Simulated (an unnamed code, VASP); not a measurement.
## NaCl: VASP beside the unnamed code

One calculation is typed for both programs; each brings its own data sets and cutoff. How far apart do they land? The cell is taken from a series of VASP runs on this material, whose earlier steps may have relaxed, scaled or displaced it; both programs get it as it stands.

Program: the unnamed code. Level of theory: plane waves, with VASP 6.6.1 beside it; zone-centre phonons at PBEsol. Results are calculated unless marked as measured.

## (1) Starting point

The structure is cubic, space group Pm-3m (No. 221). The conventional cell has a = 3.502 Å, b = 3.502 Å, c = 3.502 Å, α = 90.00°, β = 90.00°, γ = 90.00°. Nearest to Na lie 8 Cl at 3.03 Å. Cl has 8 Na at 3.03 Å nearest. Farther neighbours and most contacts between anions are not listed.

## (2) the unnamed code: zone-centre phonons, PBEsol

The unnamed code runs on its default PAW (the set named soft_2) files.

Second derivatives magnify differences that forces hide, and they need a tight electronic threshold.

File input.yaml:

```yaml
crystal:
  lattice:
    - [3.50219, 0.0, 0.0]
    - [0.0, 3.50219, 0.0]
    - [0.0, 0.0, 3.50219]
  atoms:
    - { symbol: Na, position: [0.0, 0.0, 0.0] }
    - { symbol: Cl, position: [0.5, 0.5, 0.5] }
hamiltonian:
  xc: pbesol
  pseudopotentials: { kind: paw }
kpoints:
  mp_grid: { grid: [12, 12, 12] }
scf:
  occupations: { method: fixed }
phonons:
  method: dfpt
  qpoints: [[0, 0, 0]]
  dielectric: true
  rigid_motions: translations
```

Command:

```
> dft run input.yaml --threads 4 --pin off --max-ram 9216MiB --backend cpu --events-out ev --progress --plain --runs-dir out
```

Numbers of over 12 decimals in the logs are rounded to 6 here.

What it wrote:

```text
Engine: dft, aarch64-unknown-linux-gnu
Pseudopotentials: kind: paw
Pseudopotential: Na, paw, valence charge 9, recommended cutoff 420 eV (normal), Na.paw
Pseudopotential: Cl, paw, valence charge 7, recommended cutoff 420 eV (normal), Cl.paw
Functional definition: PBEsol
  exchange = pbesol_x
  correlation = pbesol_c
Crystal: 2 atoms, lattice volume = 42.956 Å³
Basis set: ecut = 420 eV, 847 PW (Γ), exchange–correlation on 48×48×48 points (8 copies of the dense FFT grid, shifted against one another)
Bands: 12, of which v1, the nominal top of the filled ones, is band 8 counted from 1 (7 counted from 0)
Symmetry: 48 space group operations
k-points: 196 of 1728 (irreducible under 8 space group operations, time reversal used)
Non-local potential: Na, projectors of the file, l = 0: 3, l = 1: 2, l = 2: 1
Non-local potential: Cl, projectors of the file, l = 0: 2, l = 1: 2, l = 2: 2
PAW form: soft (Blöchl's): semilocal exchange-correlation on the pseudo side does not see the compensation charge
PAW frozen core: Na, regenerated for the run's functional, and the local potential with it (the file was generated under x = pbe(κ = 0.804, μ = 0.219515), c = pbe(β = 0.066725))
PAW frozen core: Cl, regenerated for the run's functional, and the local potential with it (the file was generated under x = pbe(κ = 0.804, μ = 0.219515), c = pbe(β = 0.066725))
PAW one-centre angular grid: Na, 110 points (default); XC on 64 Gauss nodes
PAW one-centre angular grid: Cl, 110 points (default); XC on 64 Gauss nodes
Initial density: superposition of atomic densities (neutral atoms: chi_scale 0, normalization atom), corrected by the library's trained network
Initial wavefunctions: pseudopotential atomic-orbital guess
Functional: x = pbesol(κ = 0.804, μ = 0.123457), c = pbesol(β = 0.046)
SCF iter   1: F=—  HF=-2540.012645 eV  |F-HF|=—  |Δ(HF+E_count)|=         —  Δρ=3.16e-3  dr2=4.91e-3  ethr=1.77e-3  ⟨swp⟩=4.9  Hψ=11753  notcnv=0  defer=320
preconditioner: auto → none  [insulator: Δε(μ)=3.755 eV  Ē_g=13.226 eV  n_scr=6 (ndim 8)  ℏωp=16.0 eV  f_vac=0.013  ε∞_Penn≈2.5]
SCF iter   2: F=—  HF=-2540.009518 eV  |F-HF|=—  |Δ(HF+E_count)|=   3.13e-3  Δρ=1.31e-3  dr2=9.09e-4  ethr=3.07e-5  ⟨swp⟩=2.4  Hψ=5098  notcnv=0  defer=372
SCF iter   3: F=—  HF=-2540.009412 eV  |F-HF|=—  |Δ(HF+E_count)|=   1.06e-4  Δρ=7.67e-4  dr2=3.47e-4  ethr=5.68e-6  ⟨swp⟩=2.0  Hψ=3545  notcnv=0  defer=375
SCF iter   4: F=—  HF=-2540.009287 eV  |F-HF|=—  |Δ(HF+E_count)|=   1.25e-4  Δρ=1.30e-4  dr2=5.34e-6  ethr=2.17e-6  ⟨swp⟩=2.0  Hψ=3321  notcnv=0  defer=366
SCF iter   5: F=—  HF=-2540.009292 eV  |F-HF|=—  |Δ(HF+E_count)|=   4.77e-6  Δρ=5.56e-5  dr2=2.20e-6  ethr=3.34e-8  ⟨swp⟩=2.1  Hψ=3221  notcnv=0  defer=1
SCF iter   6: F=—  HF=-2540.009287 eV  |F-HF|=—  |Δ(HF+E_count)|=   4.75e-6  Δρ=2.01e-5  dr2=2.77e-7  ethr=1.37e-8  ⟨swp⟩=2.0  Hψ=2805  notcnv=0
SCF iter   7: F=—  HF=-2540.009287 eV  |F-HF|=—  |Δ(HF+E_count)|=   1.91e-7  Δρ=4.23e-6  dr2=1.16e-8  ethr=1.73e-9  ⟨swp⟩=2.0  Hψ=2893  notcnv=0
SCF iter   8: F=-2540.009287 eV  HF=-2540.009287 eV  |F-HF|=1.18e-11  |Δ(HF+E_count)|=   2.34e-9  Δρ=4.02e-7  dr2=6.43e-11  ethr=1.00e-12  ⟨swp⟩=5.5  Hψ=12801  notcnv=0
SCF 1 converged in 8 iterations: F = -2540.009287 eV  dr2 = 6.43e-11
  greatest PAW one-centre occupation: 0.999 electrons in one spin orbital (limit 2), on the Na atom at site 0 (counted from 0), in its partial waves of l = 0
DFPT response loops at Γ: preconditioner auto → none (the input reference at scf.mixing.eps_inf says where Resta's filter doesn't serve); β = 0.50; Broyden in place of MSR1
SCF converged after 8 iterations
Free energy (F): -2540.009287 eV
Harris-Foulkes:  -2540.009287 eV  (|F-HF|=1.18e-11)
Internal energy: -2540.009287 eV  (E = F + TS)
E sigma→0 (E₀):  -2540.009287 eV
Fermi energy:    2.285671 eV
--- Per-component energies (eV) ---
  E_band       = -228.634066
  E_kinetic    = 282.131234
  E_local      = -1474.194550  (includes V_loc(G=0)·N_el)
  E_nonlocal   = 144.649895
  E_hartree    = 513.415085
  E_xc         = -144.855013
  E_vxc        = -171.666949  (∫ρ·V_xc dr)
  E_paw        = -895.281162  (= ΣΔE_a)
  E_vpaw       = -36.383940  (= ΣTr[D̂ρ^β])
  E_aug_tail   = 0.000071  (compensation charges beyond the density's cutoff)
  E_ewald      = -966.007972
  E_core_change = 0.133126  (= ΣΔE_core)
  E_smearing   = -0.000000  (= −TS)
  E_closure    = 0.000000  (closes the sum)
  Σ components = -2540.009287   (vs F -2540.009287, Δ=0.00e0)
--- Band table (eV; the first three rows and the last of 196) ---
  k-point 0: bands = [... 4 lower, -11.0828, 1.7857, 1.7857, 1.7857, 6.1254, 10.6325, 10.6325, 17.7826]
  k-point 1: bands = [... 4 lower, -11.0602, 1.5423, 1.8009, 1.8009, 6.3440, 10.7081, 10.7928, 16.8628]
  k-point 2: bands = [... 4 lower, -10.9973, 0.9733, 1.8430, 1.8430, 6.8598, 10.9325, 11.1767, 15.9176]
  k-point 195: bands = [... 4 lower, -10.1730, 0.4071, 0.4071, 0.4071, 9.2200, 9.2200, 9.2200, 13.9703]
--- Phonons (Γ-DFPT): 2 representative perturbations + reference, on 196 of 1728 k-points (Σ response iterations 6) ---
  k mesh reduced under 8 symmetry operations, with k and −k counted as one. Each operation leaves every solved perturbation unchanged. A smaller set is not considered because the run solves the response to a homogeneous field
  ASR residual: 1.432e-4 → 0.000e0 eV/Å²; symmetrization residual: 1.106e-7 eV/Å²
  ASR residual per site (eV/Å²): 1.43e-4 9.26e-5
  Γ frequencies (cm⁻¹): 0.00 0.00 0.00 74.07 74.07 74.07
  ε∞ (high-frequency dielectric tensor):
        2.750926    -0.000000    -0.000000
        0.000000     2.750926     0.000000
        0.000000     0.000000     2.750926
  ε⁰ (static dielectric tensor: ions relaxed, cell fixed):
       23.927724    -0.000000    -0.000000
       -0.000000    23.927724     0.000000
       -0.000000     0.000000    23.927724
  ε⁰ − ε∞ (ionic part):
       21.176798    -0.000000    -0.000000
       -0.000000    21.176798     0.000000
       -0.000000     0.000000    21.176798
  softest optical mode at Γ: 74.07 cm⁻¹; the repairs (sum rule, projections) moved no ω² at Γ by more than (1.30 cm⁻¹)²
  Born effective charges Z* (e; rows j = field, columns β = displacement):
    site 0:
         1.18936   -0.00000   -0.00000
        -0.00000    1.18936    0.00000
         0.00000    0.00000    1.18936
    site 1:
        -1.18936    0.00000    0.00000
         0.00000   -1.18936    0.00000
         0.00000    0.00000   -1.18936
  Z* charge neutrality: 1.044e-6 e pre-enforcement
  k-mesh period / interband length: 42.0 Å / 1.62 Å = 25.90 at k = (0.0000, 0.0000, 0.0000), direct gap 4.340 eV — 14 or more, which is no proof of convergence
  optical modes at Γ without the LO–TO term, one row a degenerate level:
      ω (cm⁻¹)  modes    IR ((D/Å)²/amu)
         74.07      3             7.0205
  optical modes at Γ + LO–TO along q̂ = [1.0000, 0.0000, 0.0000]:
      ω (cm⁻¹)  modes    IR ((D/Å)²/amu)
         74.07      2             4.6803
        218.46      1             2.3402
  optical modes at Γ + LO–TO along q̂ = [0.0000, 1.0000, 0.0000]:
      ω (cm⁻¹)  modes    IR ((D/Å)²/amu)
         74.07      2             4.6803
        218.46      1             2.3402
  optical modes at Γ + LO–TO along q̂ = [0.0000, 0.0000, 1.0000]:
      ω (cm⁻¹)  modes    IR ((D/Å)²/amu)
         74.07      2             4.6803
        218.46      1             2.3402
--- Phonons (arbitrary-q DFPT): 1 explicit q-point ---
  q = [0, 0, 0] (of the zone-centre solve; hermiticity 7.86e-7, symmetrization 1.08e-12): -0.00 0.00 0.00 74.07 74.07 74.07
  sum rule: each row above includes the acoustic sum rule's correction from the zone centre's row sums; it moved no ω² by more than (1.30 cm⁻¹)²
```

Run time: 15 s. Hardware: 4 threads of Arm Neoverse N1, shared host; peak memory 0.58 GiB; 56 s of CPU time.

(Part 1 of 2 ends here.)

[Lines on the potential files, build, host, timing and source positions are cut from VASP's logs without a mark.]

[Logs are printed without paths, hosts, clocks, repeated set-up lines and the standing remarks that a program may print on its own settings, such as how far it seeks lower states.]

[Hosts, paths, dates, database ids (printed as entryN), source tags and the programs' standing remarks are cut or masked in the printed files.]
